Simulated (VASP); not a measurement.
# Os4O in VASP: relaxation of the atoms with PBEsol

Aim: the relaxation of the atoms of Os4O with PBEsol.

Everything below comes from runs of VASP 6.6.1. Logs are shortened: lines on timing, memory, paths and dates and some standing lists are left out, and cuts for length are marked.

## Step 1: The cell of the first run

The cell holds a slab with vacuum, 5 atoms: a = 2.701 Å, b = 2.701 Å, c = 24.730 Å, α = 90.00°, β = 90.00°, γ = 90.00°.

## Step 2: Relaxation of the atoms, PBEsol

Contents of INCAR:

```
  PREC = Accurate
  ENCUT = 520
  EDIFF = 1E-7
  ISMEAR = 0
  SIGMA = 0.1
  LREAL = False
  LASPH = True
  NELM = 120
  ALGO = Normal
  ISIF = 2
  LWAVE = False
  LCHARG = False
  LDIPOL = True
  IDIPOL = 3
  DIPOL = 0.5 0.5 0.495
  GGA = PS
  IBRION = 2
  NSW = 90
  EDIFFG = -0.03
  GGA_COMPAT = False
  NELMIN = 4
  NELMDL = -8
```

Contents of KPOINTS:

```
Automatic mesh
0
Gamma
  11 11 1
```

Contents of POSCAR:

```
Os4O
1.0
    2.7013757170      0.0000000000      0.0000000000
    0.0000000000      2.7013757170      0.0000000000
    0.0000000000      0.0000000000     24.7304832641
Os O
4 1
Selective dynamics
Direct
    0.5000000000      0.5000000000      0.3437053740  F F F
    0.0000000000      0.0000000000      0.4209445071  F F F
    0.5000000000      0.5000000000      0.5005103018  T T T
    0.0000000000      0.0000000000      0.5722021066  T T T
    0.0000000000      0.5000000000      0.6377083073  T T T
```

Potentials or basis: VASP PAW PBE potentials, release 64 (Os, O).

Launch:

```bash
> cat potpaw_PBE.64/Os/POTCAR potpaw_PBE.64/O/POTCAR > POTCAR
> mpirun -np 1 vasp_std > vasp.out
```

OUTCAR:

```text
PREC = Accurate
   ENCUT = 520
   EDIFF = 1E-7
   ISMEAR = 0
   LREAL = False
   LASPH = True
   NELM = 120
   ISIF = 2
   GGA = PS
   IBRION = 2
   NSW = 90
   EDIFFG = -0.03
   NELMIN = 4
   NELMDL = -8

 ion  position               nearest neighbor table
   1  0.500  0.500  0.344-   2 2.70   2 2.70   2 2.70   2 2.70
   2  0.000  0.000  0.421-   1 2.70   1 2.70   1 2.70   1 2.70   3 2.74   3 2.74   3 2.74   3 2.74

   3  0.500  0.500  0.501-   4 2.61   4 2.61   4 2.61   4 2.61   2 2.74   2 2.74   2 2.74   2 2.74

   4  0.000  0.000  0.572-   5 2.11   5 2.11   3 2.61   3 2.61   3 2.61   3 2.61
   5  0.000  0.500  0.638-   4 2.11   4 2.11

  LATTYP: Found a simple tetragonal cell.
 ALAT       =     2.7013757170
 C/A-ratio  =     9.1547736616

  Lattice vectors:

 A1 = (   2.7013757170,   0.0000000000,   0.0000000000)
 A2 = (   0.0000000000,   2.7013757170,   0.0000000000)
 A3 = (   0.0000000000,   0.0000000000,  24.7304832641)

Analysis of symmetry for initial positions (statically):
=====================================================================
 Subroutine PRICEL returns:
 Original cell was already a primitive cell.

 Routine SETGRP: Setting up the symmetry group for a
 simple tetragonal supercell.

 Subroutine GETGRP returns: Found  4 space group operations
 (whereof  4 operations were pure point group operations)
 out of a pool of 16 trial point group operations.

The static configuration has the point symmetry C_2v.

Analysis of symmetry for dynamics (positions and initial velocities):
=====================================================================
 Subroutine PRICEL returns:
 Original cell was already a primitive cell.

 Routine SETGRP: Setting up the symmetry group for a
 simple tetragonal supercell.

 Subroutine GETGRP returns: Found  4 space group operations
 (whereof  4 operations were pure point group operations)
 out of a pool of 16 trial point group operations.

The dynamic configuration has the point symmetry C_2v.

Analysis of constrained symmetry for selective dynamics:
=====================================================================
 Subroutine PRICEL returns:
 Original cell was already a primitive cell.

 Routine SETGRP: Setting up the symmetry group for a
 simple tetragonal supercell.

 Subroutine GETGRP returns: Found  4 space group operations
 (whereof  4 operations were pure point group operations)
 out of a pool of 16 trial point group operations.

The constrained configuration has the point symmetry C_2v.

 Subroutine INISYM returns: Found  4 space group operations
 (whereof  4 operations are pure point group operations),
 and found     1 'primitive' translations

----------------------------------------------------------------------------------------

                                     Primitive cell

  volume of cell :     180.4690

  direct lattice vectors                    reciprocal lattice vectors
     2.701375717  0.000000000  0.000000000     0.370181754  0.000000000  0.000000000
     0.000000000  2.701375717  0.000000000     0.000000000  0.370181754  0.000000000
     0.000000000  0.000000000 24.730483264     0.000000000  0.000000000  0.040435926

  length of vectors
     2.701375717  2.701375717 24.730483264     0.370181754  0.370181754  0.040435926

  position of ions in fractional coordinates (direct lattice)
     0.500000000  0.500000000  0.343705374
     0.000000000  0.000000000  0.420944507
     0.500000000  0.500000000  0.500510302
     0.000000000  0.000000000  0.572202107
     0.000000000  0.500000000  0.637708307

  ion indices of the primitive-cell ions
   primitive index   ion index
                 1           1
                 2           2
                 3           3
                 4           4
                 5           5

----------------------------------------------------------------------------------------

 KPOINTS: Automatic mesh

Automatic generation of k-mesh.
 Grid dimensions read from file:
 generate k-points for:   11   11    1

 Generating k-lattice:

  Cartesian coordinates                     Fractional coordinates (reciprocal lattice)
     0.033652887  0.000000000  0.000000000     0.090909091  0.000000000  0.000000000
     0.000000000  0.033652887  0.000000000     0.000000000  0.090909091  0.000000000
     0.000000000  0.000000000  0.040435926     0.000000000  0.000000000  1.000000000

  Length of vectors
     0.033652887  0.033652887  0.040435926

  Shift w.r.t. Gamma in fractional coordinates (k-lattice)
     0.000000000  0.000000000  0.000000000

 Subroutine IBZKPT returns following result:
 ===========================================

 Found     36 irreducible k-points:

 Following reciprocal coordinates:
            Coordinates               Weight
  0.000000  0.000000  0.000000      1.000000
  0.090909  0.000000  0.000000      2.000000
  0.000000  0.090909  0.000000      2.000000
  0.181818  0.000000  0.000000      2.000000
  0.000000  0.181818  0.000000      2.000000
  0.272727  0.000000  0.000000      2.000000
[... 16 lines left out ...]
 -0.181818  0.272727  0.000000      4.000000
  0.363636  0.181818  0.000000      4.000000
 [... further k-points ...]
   k-points           NKPTS =     36   k-points in BZ     NKDIM =     36   number of bands    NBANDS=     23
   number of dos      NEDOS =    301   number of ions     NIONS =      5
   total plane-waves  NPLWV =  76800
   dimension x,y,z NGX =    20 NGY =   20 NGZ =  192
   dimension x,y,z NGXF=    40 NGYF=   40 NGZF=  384
   ions per type =               4   1
   NGX,Y,Z   is equivalent  to a cutoff of  12.31, 12.31, 12.91 a.u.
   NGXF,Y,Z  is equivalent  to a cutoff of  24.62, 24.62, 25.81 a.u.
 SYSTEM =  unknown system
   PREC   = accura    normal or accurate (medium, high low for compatibility)
   ISTART =      0    job   : 0-new  1-cont  2-samecut
   ICHARG =      2    charge: 1-file 2-atom 10-const
   ISPIN  =      1    spin polarized calculation?
   LNONCOLLINEAR =      F non collinear calculations
   LSORBIT =      F    spin-orbit coupling
   LASPH  =      T    aspherical Exc in radial PAW
   ENCUT  =  520.0 eV  38.22 Ry    6.18 a.u.   5.02  5.02 45.98*2*pi/ulx,y,z
   NELM   =    120;   NELMIN=  4; NELMDL= -8     # of ELM steps
   EDIFF  = 0.1E-06   stopping-criterion for ELM
   LREAL  =      F    real-space projection
   EDIFFG = -.3E-01   stopping-criterion for IOM
   NSW    =     90    number of steps for IOM
   IBRION =      2    ionic relax: 0-MD 1-quasi-New 2-CG
   NFREE  =      1    steps in history (QN), initial steepest desc. (CG)
   ISIF   =      2    stress and relaxation
   ISYM   =      2    0-nonsym 1-usesym 2-fastsym
   POTIM  = 0.5000    time-step for ionic-motion
   TEBEG  =    0.0;   TEEND  =   0.0 temperature during run
   PSTRESS=    0.0 pullay stress
   NELECT =      38.0000    total number of electrons
   NUPDOWN=      -1.0000    fix difference up-down
   EMIN   =  10.00;   EMAX   =-10.00  energy-range for DOS
   EFERMI =   0.00;   METHOD = LEGACY
   ISMEAR =     0;   SIGMA  =   0.10  broadening in eV -4-tet -1-fermi 0-gaus
   EFERMI_NEDOS =   21; number of points for ismear=-14 and -15
   IALGO  =     38    algorithm
   IMIX   =      4    mixing-type and parameters
     AMIX     =   0.40;   BMIX     =  1.00
     AMIX_MAG =   1.60;   BMIX_MAG =  1.00
  volume/ion in A,a.u.               =      36.09       243.57
  Fermi-wavevector in a.u.,A,eV,Ry     =   0.973947  1.840492 12.906107  0.948572
  Thomas-Fermi vector in A             =   2.104367
   LORBIT       =      0    0 simple, 1 ext, 2 COOP (PROOUT), +10 PAW based schemes
   GGA     = PS    functional components
   LHFCALC =     F    Hartree Fock is set to
   AEXX    =    0.0000 exact exchange contribution
   IVDW    =     0    specifies the selected vdW correction
   LEPSILON=     F    determine dielectric tensor
   LRPA    =     F    only Hartree local field effects (RPA)
 conjugate gradient relaxation of ions
 non-spin polarized calculation
 Gauss-broadening in eV      SIGMA  =   0.10
  energy-cutoff  :      520.00
  volume of cell :      180.47
 maximum number of plane-waves:      4905
   NGX = 11   NGY = 11   NGZ = 91

--------------------------------------- Ionic step        1  -------------------------------------------

 number of electron      37.9999991 magnetization

 Free energy of the ion-electron system (eV)
  ---------------------------------------------------
  ext. energy  EPLUGINS =         0.00000000
  ---------------------------------------------------
  free energy    TOTEN  =       -51.70625073 eV

  energy without entropy =      -51.67785373  energy(sigma->0) =      -51.69205223

------------------------ aborting loop because EDIFF is reached ----------------------------------------

  FORCE on cell =-STRESS in cart. coord.  units (eV):
  Direction    XX          YY          ZZ          XY          YZ          ZX
  --------------------------------------------------------------------------------------
  -------------------------------------------------------------------------------------
  Total       -0.3521453     -5.8324650     -8.9911704      0.0000000      0.0000000      0.0000000
  in kB       -3.1262942    -51.7797722    -79.8222975      0.0000000      0.0000000      0.0000000
  external PRESSURE =     -44.9094546 kB  Pullay stress =       0.0000000 kB
[... 20 lines left out ...]
  FREE ENERGIE OF THE ION-ELECTRON SYSTEM (eV)
  ---------------------------------------------------
  free  energy   TOTEN  =       -51.7062507341 eV

  energy  without entropy=      -51.6778537291  energy(sigma->0) =      -51.69205223

 dipolmoment           0.000000      0.000000     -0.009942 electrons x Angstroem

--------------------------------------- Ionic step        2  -------------------------------------------

 number of electron      37.9999987 magnetization

------------------------ aborting loop because EDIFF is reached ----------------------------------------
[... 67 lines left out ...]
  FREE ENERGIE OF THE ION-ELECTRON SYSTEM (eV)
  ---------------------------------------------------
  free  energy   TOTEN  =       -52.3367539247 eV

  energy  without entropy=      -52.3042043011  energy(sigma->0) =      -52.32047911

[... ionic steps 4 to 12 ...]

--------------------------------------- Ionic step       13  -------------------------------------------

 number of electron      37.9999986 magnetization

------------------------ aborting loop because EDIFF is reached ----------------------------------------
[... 73 lines left out ...]
--------------------------------------- Ionic step       15  -------------------------------------------

 number of electron      37.9999986 magnetization

 dipolmoment           0.000000      0.000000      0.083752 electrons x Angstroem

 Free energy of the ion-electron system (eV)
  ---------------------------------------------------
  ext. energy  EPLUGINS =         0.00000000
  ---------------------------------------------------
  free energy    TOTEN  =       -52.34555196 eV

  energy without entropy =      -52.31393419  energy(sigma->0) =      -52.32974308

 E-fermi :  -1.0984     XC(G=0):  -5.5977

 val. band max:       -1.1015432511   @ k =   0.1818   0.0909   0.0000
 cond. band min:      -1.0942818297   @ k =   0.0000   0.0909   0.0000
 fundamental gap:      0.0072614214
 Fermi energy:        -1.0984043736

 k-point     1 :       0.0000    0.0000    0.0000
  band No.  band energies     occupation
      1     -20.3800      2.00000
      2     -11.2609      2.00000
      3      -9.4385      2.00000
      4      -8.8271      2.00000
      5      -8.1105      2.00000
      6      -7.8948      2.00000
[... 613 lines left out ...]
     22       0.4286      0.00000
     23       0.4559      0.00000

 [... further k-points ...]

------------------------ aborting loop because EDIFF is reached ----------------------------------------

 vacuum level on the upper side and lower side of the slab       (xc-potential included)         1.001        -1.037

  FORCE on cell =-STRESS in cart. coord.  units (eV):
  Direction    XX          YY          ZZ          XY          YZ          ZX
  --------------------------------------------------------------------------------------
  -------------------------------------------------------------------------------------
  Total       -1.5986791     -4.1265895     -2.9541956      0.0000000      0.0000000      0.0000000
  in kB      -14.1928396    -36.6352590    -26.2269171      0.0000000      0.0000000      0.0000000
  external PRESSURE =     -25.6850052 kB  Pullay stress =       0.0000000 kB
[... 20 lines left out ...]
  FREE ENERGIE OF THE ION-ELECTRON SYSTEM (eV)
  ---------------------------------------------------
  free  energy   TOTEN  =       -52.3455519637 eV

  energy  without entropy=      -52.3139341948  energy(sigma->0) =      -52.32974308

 reached required accuracy - stopping structural energy minimisation

 vacuum level on the upper side and lower side of the slab         6.278         4.198
```

Run time: 46 min. Hardware: 1 thread of Intel Xeon Platinum 8259CL at 2.50GHz (Skylake/Cascade Lake), shared host; peak memory 0.36 GiB.

What came out:

```yaml
Free_energy: -52.3456 eV
Energy_gained_by_relaxing: 127.9 meV/atom
Ionic_steps: 15
Band_gap_on_the_k_mesh: zero (bands 19 and 20 overlap by 2.28 eV)
```

Step by step:
| step | energy change (eV) | largest force on free atoms (eV/Å) | pressure (GPa) |
| --- | --- | --- | --- |
| 1 | 0.0000 | 4.9900 | -4.49 |
| 2 | 0.1849 | 8.1305 | 0.94 |
| 3 | -0.6305 | 0.2779 | -3.50 |
| 4 | -0.6305 | 0.2469 | -3.44 |
| 5 | -0.6345 | 0.2201 | -3.24 |
| 6 | -0.6353 | 0.1998 | -3.10 |
| 7 | -0.6358 | 0.2545 | -3.12 |
| 8 | -0.6361 | 0.1486 | -3.11 |
| 9 | -0.6373 | 0.1293 | -3.01 |
| 10 | -0.6389 | 0.0807 | -2.75 |
| 11 | -0.6389 | 0.0760 | -2.70 |
| 12 | -0.6392 | 0.0887 | -2.55 |
| 13 | -0.6392 | 0.0717 | -2.59 |
| 14 | -0.6391 | 0.0868 | -2.54 |
| 15 | -0.6393 | 0.0081 | -2.57 |

Final structure:
```
Os O
1.0
     2.70138    0.00000    0.00000
     0.00000    2.70138    0.00000
     0.00000    0.00000   24.73048
Os O
4 1
Direct
  0.50000 0.50000 0.34371
  0.00000 0.00000 0.42094
  0.50000 0.50000 0.49989
  0.00000 0.00000 0.57545
  0.00000 0.50000 0.63129
```

Caveat: the PAW data sets were made with another functional, which shifts forces and pressure a little; spin-orbit coupling is left out, which moves the levels of the heavy elements.
